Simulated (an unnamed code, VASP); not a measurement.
## ZrS3 (ZrS3 monolayer (from P2_1/m)): VASP beside the unnamed code

One calculation is typed for both programs; each brings its own data sets. How far apart do they land? Of the first pair: The structure shown is the start of the unnamed-code relaxation below; VASP solves that cell, so the two are compared at the walk's first step.

Program: the unnamed code. Level of theory: plane waves, with VASP 6.6.1 beside it; PBE. Results are calculated unless marked as measured.

### 1. Starting point

The cell holds 8 atoms: 2 Zr and 6 S. Its edges and angles: a = 5.178 Å, b = 3.652 Å, c = 35.624 Å, α = 90.0°, β = 90.0°, γ = 90.0°. Vacuum lies along c. The height across the vacuum is the one that the program set for its solve, not the one typed.

### 2. The unnamed code: relaxation, PBE

The unnamed code runs on its default PAW (the set named soft_2) files.

The two programs are compared at the cell with which this relaxation starts, whose forces are those of its first step.

Contents of input.yaml:

```yaml
crystal:
  lattice:
    - [5.178484, 0.0, 0.0]
    - [0.0, 3.651625, 0.0]
    - [0.0, 0.0, 29.912011]
  atoms:
    - { symbol: Zr, position: [0.0, 0.0, 0.453717] }
    - { symbol: Zr, position: [0.4998611, 0.5, 0.546283] }
    - { symbol: S, position: [0.3013018, 0.0, 0.5988234] }
    - { symbol: S, position: [0.1985593, 0.5, 0.4011766] }
    - { symbol: S, position: [0.9999533, 0.5, 0.516098] }
    - { symbol: S, position: [0.4999078, 0.0, 0.483902] }
    - { symbol: S, position: [0.8008459, 0.5, 0.4012626] }
    - { symbol: S, position: [0.6990152, 0.0, 0.5987374] }
  periodic: [true, true, false]
basis:
  ecutwfc: 420
  xc_grid: 2
hamiltonian:
  xc: pbe
kpoints:
  mp_grid: { grid: [7, 9, 1] }
scf:
  occupations: { method: fermi_dirac, width: 0.02 }
  max_iter: 100
relax:
  f_tol: 0.005
  max_steps: 60
  cell: {}
output:
  forces: true
checkpoint:
  write: "../cell.run"
  compress: false
  write_wavefunctions: false
  write_every: 100000
```

Started as:

```sh
> dft run input.yaml --threads 4 --pin off --max-ram 10362MiB --backend cpu --events-out ev --progress --plain --runs-dir out
```

Numbers of over 12 decimals in the logs are rounded to 6 here.

The program printed:

```text
Warning: crystal.periodic: the lattice vector that does not repeat stood 0.000° off the slab's normal, 29.912 Å along it as the deck builds it. The run solves the slab on a vector along the normal, 35.624 Å long, with every atom where it was (on the deck's vector they left 24.00 Å outside them, and the widest stretch free of ions among them is 1.57 Å). A fractional position that the run reports is one of the run's ce [...]
crystal.periodic: the lattice vector that does not repeat stood 0.000° off the slab's normal, 29.912 Å along it as the deck builds it. The run solves the slab on a vector along the normal, 35.624 Å long, with every atom where it was (on the deck's vector they left 24.00 Å outside them, and the widest stretch free of ions among them is 1.57 Å). A fractional position that the run reports is one of the run's cell, which [...]
Engine: dft, aarch64-unknown-linux-gnu
Pseudopotentials: kind: paw
Pseudopotential: Zr, paw, valence charge 12, recommended cutoff 420 eV (normal), Zr.paw
Pseudopotential: S, paw, valence charge 6, recommended cutoff 420 eV (normal), S.paw
Functional definition: PBE
  parameter kappa = 0.804
  parameter beta = 0.066725
  exchange = pbe_x(kappa = kappa, mu = beta*pi^2/3)
  correlation = pbe_c(beta = beta)
Crystal: 8 atoms, lattice volume = 673.646 Å³
Basis set: ecut = 420 eV, 13131 PW (Γ), exchange–correlation on 72×50×480 points (8 copies of the dense FFT grid, shifted against one another)
Bands: 38, of which v1, the nominal top of the filled ones, is band 30 counted from 1 (29 counted from 0)
Symmetry: 4 space group operations
Space group: P21/m (ITA 11), of the structure as read, at distance tolerance 8.8e-5 Å
k-points: 20 of 63
Non-local potential: Zr, projectors of the file, l = 0: 3, l = 1: 2, l = 2: 2, l = 3: 2
Non-local potential: S, projectors of the file, l = 0: 2, l = 1: 2, l = 2: 2
PAW form: soft (Blöchl's): semilocal exchange-correlation on the pseudo side does not see the compensation charge
PAW one-centre angular grid: Zr, 590 points (default); XC on 64 Gauss nodes
PAW one-centre angular grid: S, 110 points (default); XC on 64 Gauss nodes
Initial density: superposition of atomic densities (neutral atoms: chi_scale 0, normalization atom), corrected by the library's trained network
[...]
SCF iter   4: F=—  HF=-13789.894521 eV  |F-HF|=—  |Δ(HF+E_count)|=   6.74e-5  Δρ=8.25e-5  dr2=5.62e-5  ethr=5.14e-7  ⟨swp⟩=2.6  Hψ=1194  notcnv=0
SCF iter   5: F=—  HF=-13789.894514 eV  |F-HF|=—  |Δ(HF+E_count)|=   6.88e-6  Δρ=2.27e-5  dr2=3.63e-6  ethr=9.36e-8  ⟨swp⟩=3.0  Hψ=1420  notcnv=0
SCF iter   6: F=-13789.894515 eV  HF=-13789.894514 eV  |F-HF|=1.04e-7  |Δ(HF+E_count)|=   5.13e-7  Δρ=6.60e-6  dr2=1.94e-7  ethr=1.33e-9  ⟨swp⟩=6.2  Hψ=3451  notcnv=0
SCF 2 converged in 6 iterations: F = -13789.894515 eV  dr2 = 1.94e-7
relax step   2: F+E_penalty+E_count = -13789.89451455 eV  Δ(F+E_penalty+E_count) = -7.563e-3 eV  max|allowed force component| = 1.178e-1 eV/Å  Δτ_max = 0.0213 Å  P = +0.040 N/m  Ω = 675.162 Å³  energy of the carried Pulay correction = -3.337e-5 eV  fix = [c, alpha, beta]  reactions: c +0.000 N/m; beta +0.000 N/m/rad  (6 SCF iters, dr2 threshold 8.00e-7 eV, accepted)
[...]
relax step   3: F+E_penalty+E_count = -13789.89682735 eV  Δ(F+E_penalty+E_count) = -2.313e-3 eV  max|allowed force component| = 2.051e-2 eV/Å  Δτ_max = 0.0178 Å  P = -0.060 N/m  Ω = 675.046 Å³  energy of the carried Pulay correction = -3.082e-5 eV  fix = [c, alpha, beta]  reactions: c +0.000 N/m; beta +0.000 N/m/rad  (5 SCF iters, dr2 threshold 8.00e-7 eV, accepted)
[...]
relax step   4: F+E_penalty+E_count = -13789.89707604 eV  Δ(F+E_penalty+E_count) = -2.487e-4 eV  max|allowed force component| = 3.911e-3 eV/Å  Δτ_max = 0.0085 Å  P = -0.018 N/m  Ω = 675.481 Å³  energy of the carried Pulay correction = -4.040e-5 eV  fix = [c, alpha, beta]  reactions: c +0.000 N/m; beta +0.000 N/m/rad  (6 SCF iters, dr2 threshold 2.63e-8 eV, accepted)
[...]
relax step   5: F+E_penalty+E_count = -13789.89711294 eV  Δ(F+E_penalty+E_count) = -3.691e-5 eV  max|allowed force component| = 3.906e-3 eV/Å  Δτ_max = 0.0000 Å  P = -0.018 N/m  Ω = 675.481 Å³  fix = [c, alpha, beta]  reactions: c +0.000 N/m; beta +0.000 N/m/rad  stress off target by 3.40e-2 N/m on what of the cell is left free  SCF on the basis re-selected at this cell (its energy is not comparable with the rows above)  (6 SCF iters)
basis re-selected at this cell: Δ(F+E_penalty+E_count) = -3.691e-5 eV, ΔP = +0.000 N/m vs the last step (what re-selecting the basis moved, of the pressure what is left beyond the Pulay correction that the steps carried, after the strain that the cell walked since its last selection, with what the two solves' SCF thresholds leave and, on support functions, any second-order correction that the steps lacked; it is no m [...]
SCF converged after 6 iterations
Free energy (F): -13789.897113 eV
Harris-Foulkes:  -13789.897113 eV  (|F-HF|=7.41e-9)
Internal energy: -13789.897113 eV  (E = F + TS)
E sigma→0 (E₀):  -13789.897113 eV
Fermi energy:    -5.429654 eV
--- Per-component energies (eV) ---
  E_band       = -1102.158012
  E_kinetic    = 1306.599133
  E_local      = -113034.828055  (includes V_loc(G=0)·N_el)
  E_nonlocal   = 327.695062
  E_hartree    = 55697.724881
  E_xc         = -907.654051
  E_vxc        = -908.533208  (∫ρ·V_xc dr)
  E_paw        = -9508.350501  (= ΣΔE_a)
  E_vpaw       = -188.541126  (= ΣTr[D̂ρ^β])
  E_aug_tail   = 0.000058  (compensation charges beyond the density's cutoff)
  E_ewald      = 52328.916360
  E_smearing   = -0.000000  (= −TS)
  E_closure    = -0.000000  (closes the sum)
  Σ components = -13789.897113   (vs F -13789.897113, Δ=0.00e0)
--- Forces (eV/Å), atoms counted from 1 ---
  atom   1  Zr    -0.00056787     0.00000000    -0.00232989
  atom   2  Zr     0.00056787     0.00000000     0.00232989
  atom   3  S      0.00285070     0.00000000     0.00321326
  atom   4  S     -0.00285070     0.00000000    -0.00321326
  atom   5  S     -0.00028132     0.00000000     0.00279281
  atom   6  S      0.00028132     0.00000000    -0.00279281
  atom   7  S      0.00336367     0.00000000    -0.00390604
  atom   8  S     -0.00336367     0.00000000     0.00390604
  max |Σ_I F_I| component: 4.34e-19 eV/Å
--- 2D stress c σ (N/m, compression-positive) ---
       -0.001742       0.000000      -0.000000
        0.000000      -0.034015       0.000000
       -0.000000       0.000000      -0.000000
  P = ½ c Tr σ = -0.0179 N/m
--- Relaxed structure (4 steps of the walk, 4 accepted, 1 SCFs on fresh bases) ---
  F+E_penalty+E_count = -13789.89711294 eV   max|allowed force component| = 3.906e-3 eV/Å   (the final SCF, on the basis selected at the relaxed cell)
  cell:  # Å, volume = 675.4815 Å³
    - [5.193106, 0.0, 0]
    - [0.0, 3.651264, 0.0]
    - [0, 0.0, 35.624027]
  atoms:
    - { symbol: Zr, position: [-6.726780066950599e-5, 0.0, 0.380995] }
    - { symbol: Zr, position: [0.499928, 0.500000, 0.458664] }
    - { symbol: S, position: [0.299396, 0.0, 0.502789] }
    - { symbol: S, position: [0.200465, 0.500000, 0.336869] }
    - { symbol: S, position: [0.999945, 0.500000, 0.433511] }
    - { symbol: S, position: [0.499916, 0.0, 0.406147] }
    - { symbol: S, position: [0.799218, 0.500000, 0.336895] }
    - { symbol: S, position: [0.700643, 0.0, 0.502763] }
```

Run time: 48 s. Hardware: 4 threads of Arm Neoverse V1, shared host; peak memory 1.3 GiB.

In the SCF lines HF is the Harris–Foulkes energy and dr2 the Hartree energy of the density residual, in eV; the loop may stop once dr2 is under the threshold and the program's other checks hold. Hψ counts applications of the Hamiltonian.

### 3. VASP: single point, PBE, start cell, pair 1

The same cell, functional, mesh and smearing now go to VASP, with its own data sets.

Lines of VASP's logs that name or quote its potential files are left out.

Contents of INCAR:

```
SYSTEM = ZrS3
PREC = Accurate
ENCUT = 400
EDIFF = 1E-06
NELM = 120
ISMEAR = -1
SIGMA = 0.02
LREAL = .FALSE.
ALGO = Normal
GGA = PE
NBANDS = 38
LASPH = .TRUE.
LORBIT = 11
LWAVE = .FALSE.
LCHARG = .FALSE.
ISIF = 2
LDIPOL = .TRUE.
IDIPOL = 3
DIPOL = 0.5 0.5 0.42
LVHAR = .TRUE.
GGA_COMPAT = .FALSE.
EFERMI = MIDGAP
NELMDL = -8
KPAR = 2
```

Contents of POSCAR:

```
ZrS3
1.0
    5.1784840000      0.0000000000      0.0000000000
    0.0000000000      3.6516250000      0.0000000000
    0.0000000000      0.0000000000     35.6240270000
Zr S
2 6
Direct
    0.0000000000      0.0000000000      0.3809672612
    0.4998611563      0.4999998631      0.4586910683
    0.3013018868      0.0000000000      0.5028070521
    0.1985592695      0.4999998631      0.3368512774
    0.9999532682      0.4999998631      0.4333459830
    0.4999078881      0.0000000000      0.4063123464
    0.8008459619      0.4999998631      0.3369234758
    0.6990151944      0.0000000000      0.5027348536
```

Contents of KPOINTS:

```
Automatic mesh
0
Gamma
7 9 1
0 0 0
```

PAW data sets: Zr_sv and S (PBE family, release 64).

Started as:

```sh
> mpirun -np 2 vasp_std
```

The program printed:

```text
[banner, memory and clock lines left out]
running    2 mpi-ranks, on    1 nodes
 distrk:  each k-point on    1 cores,    2 groups
 distr:  one band on    1 cores,    1 groups

 POSCAR found type information on POSCAR ZrS
 POSCAR found :  2 types and       8 ions
 LDA part: xc-table for (Slater+PW92), standard interpolation
 POSCAR, INCAR and KPOINTS ok, starting setup
 FFT: planning ... GRIDC
 FFT: planning ... GRID_SOFT
 FFT: planning ... GRID
 WAVECAR not read
 entering main loop
       N       E                     dE             d eps       ncg     rms          rms(c)
DAV:   1     0.552667807053E+03    0.55267E+03   -0.20992E+04  1752   0.975E+02
DAV:   2     0.227249550811E+02   -0.52994E+03   -0.51975E+03  2194   0.263E+02
DAV:   3    -0.504788913807E+02   -0.73204E+02   -0.72868E+02  1986   0.100E+02
DAV:   4    -0.551168984124E+02   -0.46380E+01   -0.46251E+01  2608   0.228E+01
DAV:   5    -0.552589115115E+02   -0.14201E+00   -0.14196E+00  2282   0.345E+00
DAV:   6    -0.552625301671E+02   -0.36187E-02   -0.36182E-02  2368   0.632E-01
DAV:   7    -0.552626666827E+02   -0.13652E-03   -0.13651E-03  2496   0.106E-01
DAV:   8    -0.552626718257E+02   -0.51430E-05   -0.51428E-05  2360   0.202E-02    0.274E+01
DAV:   9    -0.517455286947E+02    0.35171E+01   -0.11640E+01  1780   0.142E+01    0.137E+01
DAV:  10    -0.516186526286E+02    0.12688E+00   -0.17409E+00  2356   0.533E+00    0.479E+00
DAV:  11    -0.516292978615E+02   -0.10645E-01   -0.19810E-01  1908   0.204E+00    0.133E+00
DAV:  12    -0.516241588613E+02    0.51390E-02   -0.20553E-02  2324   0.649E-01    0.834E-01
DAV:  13    -0.516225791450E+02    0.15797E-02   -0.64352E-03  2066   0.366E-01    0.206E-01
DAV:  14    -0.516223936891E+02    0.18546E-03   -0.62359E-04  1976   0.110E-01    0.521E-02
[...]
DAV:  20    -0.516229971341E+02   -0.53967E-04   -0.31362E-06  1688   0.521E-03    0.535E-03
DAV:  21    -0.516230465267E+02   -0.49393E-04   -0.99686E-07  1372   0.324E-03    0.229E-03
DAV:  22    -0.516230880649E+02   -0.41538E-04   -0.71544E-07  1388   0.224E-03    0.190E-03
DAV:  23    -0.516231072027E+02   -0.19138E-04   -0.13020E-07  1226   0.120E-03    0.723E-04
DAV:  24    -0.516231221033E+02   -0.14901E-04   -0.51060E-07  1328   0.141E-03    0.778E-04
DAV:  25    -0.516231268727E+02   -0.47694E-05   -0.89228E-08  1212   0.746E-04    0.316E-04
DAV:  26    -0.516231291569E+02   -0.22842E-05   -0.54704E-08  1154   0.545E-04    0.316E-04
DAV:  27    -0.516231294730E+02   -0.31604E-06   -0.68568E-09  1042   0.270E-04
   1 F= -.51623129E+02 E0= -.51623129E+02  d E =-.775262E-14
```

From OUTCAR (step 3):

```text
ion  position               nearest neighbor table
   1  0.000  0.000  0.381-   5 2.61   5 2.61   7 2.62   7 2.62   4 2.62   4 2.62   6 2.74   6 2.74

  LATTYP: Found a simple orthorhombic cell.
 ALAT       =     3.6516250000
 B/A-ratio  =     1.4181313799
 C/A-ratio  =     9.7556641221

 Subroutine GETGRP returns: Found  4 space group operations
 (whereof  2 operations were pure point group operations)

The static configuration has the point symmetry C_1h.
 The point group associated with its full space group is C_2h.

 Found     20 irreducible k-points:

   k-points           NKPTS =     20   k-points in BZ     NKDIM =     20   number of bands    NBANDS=     38

   dimension x,y,z NGX =    36 NGY =   24 NGZ =  240
   dimension x,y,z NGXF=    72 NGYF=   48 NGZF=  480

   ENCUT  =  400.0 eV  29.40 Ry    5.42 a.u.   8.44  5.95 58.09*2*pi/ulx,y,z

   NELECT =      60.0000    total number of electrons

 k-points in reciprocal lattice and weights: Automatic mesh
   0.00000000  0.00000000  0.00000000       0.016
   0.14285714  0.00000000  0.00000000       0.032
   0.28571429  0.00000000  0.00000000       0.032
   0.42857143  0.00000000  0.00000000       0.032
   0.00000000  0.11111111  0.00000000       0.032
   0.14285714  0.11111111  0.00000000       0.063
   0.28571429  0.11111111  0.00000000       0.063
   0.42857143  0.11111111  0.00000000       0.063
   0.00000000  0.22222222  0.00000000       0.032
[...]
0.28571429  0.44444444  0.00000000       0.063
   0.42857143  0.44444444  0.00000000       0.063

 dipolmoment           0.000000      0.000000      0.000000 electrons x Angstroem

 average (electrostatic) potential at core
       1 -86.8206       2 -86.8206       3 -94.5413       4 -94.5413       5 -93.6215
       6 -93.6215       7 -94.5420       8 -94.5419

 E-fermi :  -2.6529

 k-point     1 :       0.0000    0.0000    0.0000
  band No.  band energies     occupation
    ...
     26      -3.6585      2.00000
     27      -3.5431      2.00000
     28      -3.5376      2.00000
     29      -3.3697      2.00000
     30      -3.2535      2.00000
     31      -2.0523      0.00000
     32      -1.5744      0.00000
     33       0.1468      0.00000
     34       0.2529      0.00000
     35       0.4754      0.00000
    ...

 k-point     2 :       0.1429    0.0000    0.0000
  band No.  band energies     occupation
    ...
     26      -3.9187      2.00000
     27      -3.5837      2.00000
     28      -3.5374      2.00000
     29      -3.4784      2.00000
     30      -3.2645      2.00000
     31      -1.9643      0.00000
     32      -1.5713      0.00000
     33      -0.2168      0.00000
     34       0.1877      0.00000
     35       0.3303      0.00000
    ...

 k-point     3 :       0.2857    0.0000    0.0000
  band No.  band energies     occupation
    ...
     26      -4.3069      2.00000
     27      -3.6485      2.00000
     28      -3.6391      2.00000
     29      -3.5163      2.00000
     30      -3.2653      2.00000
     31      -1.7814      0.00000
     32      -1.5790      0.00000
     33      -0.7664      0.00000
     34      -0.3392      0.00000
     35      -0.1056      0.00000
    ...

  Total        1.2929547      0.2153633      0.3291006      0.0000000      0.0000000     -0.0059742
  in kB        3.0751199      0.5122128      0.7827217      0.0000000      0.0000000     -0.0142088
  external PRESSURE =       1.4566848 kB  Pullay stress =       0.0000000 kB

  energy-cutoff  :      400.00
  volume of cell :      673.65
      direct lattice vectors                 reciprocal lattice vectors
     5.178484000  0.000000000  0.000000000     0.193106708  0.000000000  0.000000000
     0.000000000  3.651625000  0.000000000     0.000000000  0.273850683  0.000000000
     0.000000000  0.000000000 35.624027000     0.000000000  0.000000000  0.028070942

 POSITION                                       TOTAL-FORCE (eV/Angst)
 -----------------------------------------------------------------------------------
      0.00000      0.00000     13.57159        -0.003993      0.000000      0.047723
      2.58852      1.82581     16.34042         0.003993      0.000000     -0.047723
      1.56029      0.00000     17.91201        -0.260694      0.000000      0.042261
      1.02824      1.82581     12.00000         0.260694      0.000000     -0.042261
      5.17824      1.82581     15.43753        -0.000878      0.000000      0.058506
      2.58876      0.00000     14.47448         0.000878      0.000000     -0.058506
      4.14717      1.82581     12.00257        -0.258132      0.000000     -0.042743
      3.61984      0.00000     17.90944         0.258132      0.000000      0.042743
 -----------------------------------------------------------------------------------
    total drift:                               -0.000006      0.001624     -0.001067

  FREE ENERGIE OF THE ION-ELECTRON SYSTEM (eV)
  ---------------------------------------------------
  free  energy   TOTEN  =       -51.6231294730 eV

  energy  without entropy=      -51.6231294730  energy(sigma->0) =      -51.62312947

 vacuum level on the upper side and lower side of the slab         2.753         2.753

 total charge
# of ion       s       p       d       tot
------------------------------------------
    1        2.151   6.003   1.508   9.661
    2        2.151   6.003   1.508   9.661
    3        1.366   2.327   0.000   3.693
    4        1.366   2.327   0.000   3.693
    5        1.326   2.437   0.000   3.764
    6        1.326   2.437   0.000   3.764
    7        1.366   2.327   0.000   3.693
    8        1.366   2.327   0.000   3.693
--------------------------------------------------
tot         12.418  26.188   3.015  41.621

[... 3 further parts left out ...]
```

(Part 1 of 2 ends here.)

[Lines on the potential files, build, host, timing and source positions are cut from VASP's logs without a mark.]

[Logs are printed without paths, hosts, clocks, repeated set-up lines and the standing remarks that a program may print on its own settings, such as how far it seeks lower states.]

[Hosts, paths, dates, database ids (printed as entryN), source tags and the programs' standing remarks are cut or masked in the printed files.]

[VASP runs that did not converge can be left out without a line of their own.]
